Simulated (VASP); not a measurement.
# Moments of BaMn2P2 against U, part 2 of 2

How do the moments of BaMn2P2 change with U? The starting structure is a measured crystal structure from the Crystallography Open Database. The reference starts from antiferromagnetic moments, in one pattern that fits into this cell.

VASP 6.6.1.

Results so far: PBEsol 3.37 μB on Mn; PBEsol+U (Mn d 2 eV) 3.91 μB on Mn.

**4. Run with PBEsol+U (Mn d 4 eV) (continued)**

Level of this step: PBEsol, DFT+U (Mn d 4 eV), spin-polarised from an antiferromagnetic start; plane waves and PAW (Ba_sv, Mn_pv, P) (VASP).

Parts of OUTCAR (step 4):

```text
  Total        1.8994694      1.8994694      0.8776960      0.0000000      0.0000000      0.0000000
  in kB       28.5942663     28.5942663     13.2126756      0.0000000      0.0000000      0.0000000
  external PRESSURE =      23.4670694 kB  Pullay stress =       0.0000000 kB

 POSITION                                       TOTAL-FORCE (eV/Angst)
 -----------------------------------------------------------------------------------
      0.00000      0.00000      0.00000         0.000000      0.000000      0.000000
      2.01850     -0.00000      3.26525         0.000000      0.000000     -0.000000
     -0.00000      2.01850      3.26525         0.000000      0.000000     -0.000000
      0.00000      0.00000      8.39822        -0.000000     -0.000000     -0.551780
      0.00000      0.00000      4.66278        -0.000000     -0.000000      0.551780
 -----------------------------------------------------------------------------------
    total drift:                                0.000000     -0.000000      0.000000

  FREE ENERGIE OF THE ION-ELECTRON SYSTEM (eV)
  ---------------------------------------------------
  free  energy   TOTEN  =       -32.2961696096 eV

  energy  without entropy=      -32.2961696096  energy(sigma->0) =      -32.29616961

 magnetization (x)
# of ion       s       p       d       tot
------------------------------------------
    1        0.000   0.000   0.000   0.000
    2        0.047   0.065   4.094   4.206
    3       -0.047  -0.065  -4.094  -4.206
    4        0.000   0.000   0.000   0.000
    5        0.000   0.000   0.000   0.000
--------------------------------------------------
tot          0.000   0.000   0.000   0.000

[... 2 parts as in an earlier step ...]

[... 1 further part left out ...]
[key lines of the parts left out:]
E-fermi :   5.4617
```

PBEsol+U (Mn d 4 eV): the moments inside the Mn spheres have a mean size of 4.21 μB, and the cell carries 0.00 μB, with a gap of 0.48 eV on the mesh.

**5. Run with PBEsol+U (Mn d 6 eV)**

Against step 2 the input has LDAU = .TRUE., LDAUTYPE = 2, LDAUL = -1 2 -1, LDAUU = 0 6 0, LDAUJ = 0 0 0 and LDAUPRINT = 1.

Contents of INCAR:

```
SYSTEM = BaMn2P2
PREC = Accurate
ENCUT = 400
EDIFF = 1E-07
NELM = 200
ISMEAR = 0
SIGMA = 0.05
LREAL = .FALSE.
ALGO = Normal
GGA = PS
NBANDS = 31
ISPIN = 2
MAGMOM = 0 4.8 -4.8 0 0
LDAU = .TRUE.
LDAUTYPE = 2
LDAUL = -1 2 -1
LDAUU = 0 6 0
LDAUJ = 0 0 0
LDAUPRINT = 1
LASPH = .TRUE.
LMAXMIX = 4
LORBIT = 11
LWAVE = .FALSE.
LCHARG = .FALSE.
KPAR = 8
```

Contents of POSCAR:

```
BaMn2P2
1.0
   -2.0185000000      2.0185000000      6.5305000000
    2.0185000000     -2.0185000000      6.5305000000
    2.0185000000      2.0185000000     -6.5305000000
Ba Mn P
1 2 2
Direct
    0.0000000000      0.0000000000      0.0000000000
    0.2500000000      0.7500000000      0.5000000000
    0.7500000000      0.2500000000      0.5000000000
    0.6430000000      0.6430000000      0.0000000000
    0.3570000000      0.3570000000      0.0000000000
```

Contents of KPOINTS:

```
Automatic mesh
0
Gamma
10 10 10
0 0 0
```

Potentials, in the order of the species: Ba_sv, Mn_pv and P (PBE family, release 64).

Command:

```bash
mpirun -np 8 vasp_std
```

Log:

```text
[... set-up lines as in an earlier step ...]
 entering main loop
       N       E                     dE             d eps       ncg     rms          rms(c)
DAV:   1     0.400094193418E+03    0.40009E+03   -0.21154E+04 13864   0.125E+03
DAV:   2    -0.109413768313E+01   -0.40119E+03   -0.38479E+03 13610   0.368E+02
DAV:   3    -0.303165126060E+02   -0.29222E+02   -0.28378E+02 16720   0.103E+02
DAV:   4    -0.311895304421E+02   -0.87302E+00   -0.86866E+00 16911   0.166E+01
[...]
DAV:  17    -0.308361155444E+02    0.37951E-06   -0.18812E-07 11897   0.277E-03    0.425E-03
DAV:  18    -0.308361154157E+02    0.12874E-06   -0.39736E-07 14571   0.313E-03    0.992E-04
DAV:  19    -0.308361153733E+02    0.42392E-07   -0.33351E-08  8984   0.132E-03
   1 F= -.30836115E+02 E0= -.30836115E+02  d E =-.104805E-11  mag=     0.0000
```

It took 7.6 min on 8 MPI ranks of AMD EPYC 7R13 (Zen 3), shared host; peak memory 5.1 GiB.

OUTCAR, selected parts (step 5):

```text
  Total        4.1163581      4.1163581      2.6295930      0.0000000     -0.0000000      0.0000000
  in kB       61.9669034     61.9669034     39.5854129      0.0000000     -0.0000000      0.0000000
  external PRESSURE =      54.5064065 kB  Pullay stress =       0.0000000 kB

 POSITION                                       TOTAL-FORCE (eV/Angst)
 -----------------------------------------------------------------------------------
      0.00000      0.00000      0.00000        -0.000000     -0.000000     -0.000000
      2.01850     -0.00000      3.26525        -0.000000     -0.000000     -0.000000
     -0.00000      2.01850      3.26525        -0.000000     -0.000000     -0.000000
      0.00000      0.00000      8.39822         0.000000      0.000000     -1.061142
      0.00000      0.00000      4.66278         0.000000      0.000000      1.061142
 -----------------------------------------------------------------------------------
    total drift:                                0.000000     -0.000000      0.000000

  FREE ENERGIE OF THE ION-ELECTRON SYSTEM (eV)
  ---------------------------------------------------
  free  energy   TOTEN  =       -30.8361153733 eV

  energy  without entropy=      -30.8361153733  energy(sigma->0) =      -30.83611537

 magnetization (x)
# of ion       s       p       d       tot
------------------------------------------
    1        0.000   0.000   0.000   0.000
    2        0.049   0.067   4.284   4.400
    3       -0.049  -0.067  -4.284  -4.400
    4        0.000   0.000   0.000   0.000
    5        0.000   0.000   0.000   0.000
--------------------------------------------------
tot          0.000   0.000   0.000   0.000

[... 2 parts as in an earlier step ...]

[... 1 further part left out ...]
[key lines of the parts left out:]
E-fermi :   5.4511
```

PBEsol+U (Mn d 6 eV): the moments inside the Mn spheres have a mean size of 4.40 μB, and the cell carries 0.00 μB, with a gap of 0.54 eV on the mesh.

**6. The runs compared**

```
                 run  mean size of the moment on Mn (μB)  cell (μB)  gap on the mesh (eV)  core minutes
              PBEsol                                3.37        0.0                  0.05          97.4
PBEsol+U (Mn d 2 eV)                                3.91        0.0                  0.31          56.6
PBEsol+U (Mn d 4 eV)                                4.21        0.0                  0.48          60.8
PBEsol+U (Mn d 6 eV)                                 4.4        0.0                  0.54          60.4
```

Core minutes are wall time times ranks of the run shown, on a shared host.

**7. Results**

| Item | Value |
| --- | --- |
| mean size of the moment on Mn, PBEsol | 3.37 μB |
| mean size of the moment on Mn, PBEsol+U (Mn d 2 eV) | 3.91 μB |
| mean size of the moment on Mn, PBEsol+U (Mn d 4 eV) | 4.21 μB |
| mean size of the moment on Mn, PBEsol+U (Mn d 6 eV) | 4.40 μB |

**Reading.** In order of rising U the Mn moment is 3.37, 3.91, 4.21, 4.40 μB and the gap on the mesh 0.048 eV, 0.309 eV, 0.477 eV, 0.542 eV. DFT+U can end in one of several states, and no search among them was made. Orbital moments aren't included. Experiment finds antiferromagnetic order in this phase at low temperature (arxiv:2402.06432), which need not be an order tried here. Moments are counted inside the PAW spheres, so the part between the atoms is missing from them. The magnetic order was set by hand and not searched for; longer or canted orders weren't tried. Further runs on this material are not shown.

[Lines on the potential files, build, host, timing and source positions are cut from VASP's logs without a mark.]

[Logs are printed without paths, hosts, clocks, repeated set-up lines and the standing remarks that a program may print on its own settings, such as how far it seeks lower states.]

[Hosts, paths, dates, database ids (printed as entryN), source tags and the programs' standing remarks are cut or masked in the printed files.]
